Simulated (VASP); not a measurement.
A run of VASP 6.6.1 is set up as follows.

Contents of INCAR:

```
  ALGO = Fast
  EDIFF = 1E-6
  ENCUT = 520
  GGA = CA
  ISIF = 2
  ISMEAR = -1
  LASPH = T
  LCHARG = F
  LREAL = F
  LWAVE = F
  NBANDS = 40
  NELM = 60
  PREC = Accurate
  SIGMA = 0.15
```

KPOINTS

```
k-points
0
Gamma
  12 12 12
```

POSCAR

```
LuSi2Rh2
1.0
   -1.9791331839      1.9791331839      4.8697270964
    1.9791331839     -1.9791331839      4.8697270964
    1.9791331839      1.9791331839     -4.8697270964
Lu Si Rh
1 2 2
Direct
    0.0000000000      0.0000000000      0.0000000000
    0.3797419636      0.3797419636      0.0000000000
    0.6202580364      0.6202580364      0.0000000000
    0.7500000000      0.2500000000      0.5000000000
    0.2500000000      0.7500000000      0.5000000000
```

Potentials or basis: VASP PAW PBE potentials, release 64 (Lu, Si, Rh_pv).

Command:

```console
$ cat potpaw_PBE.64/Lu/POTCAR potpaw_PBE.64/Si/POTCAR potpaw_PBE.64/Rh_pv/POTCAR > POTCAR
$ mpirun -np 1 vasp_std > vasp.out
```

(1) Predict the band gap on the k mesh.

(2) Estimate the largest force.

Results:

(1) zero (an odd number of electrons rules out a gap without spin polarisation).

(2) 0.060 eV/Å.

Caveat: the PAW data sets were made with another functional, which shifts forces and pressure a little; spin-orbit coupling is left out, which moves the levels of the heavy elements.

Run time: the LDA single point behind this (5 atoms in its input) needed 31 min on one MPI rank of Intel Xeon Platinum 8488C (Sapphire Rapids). The host was shared with other jobs, which can slow a run.
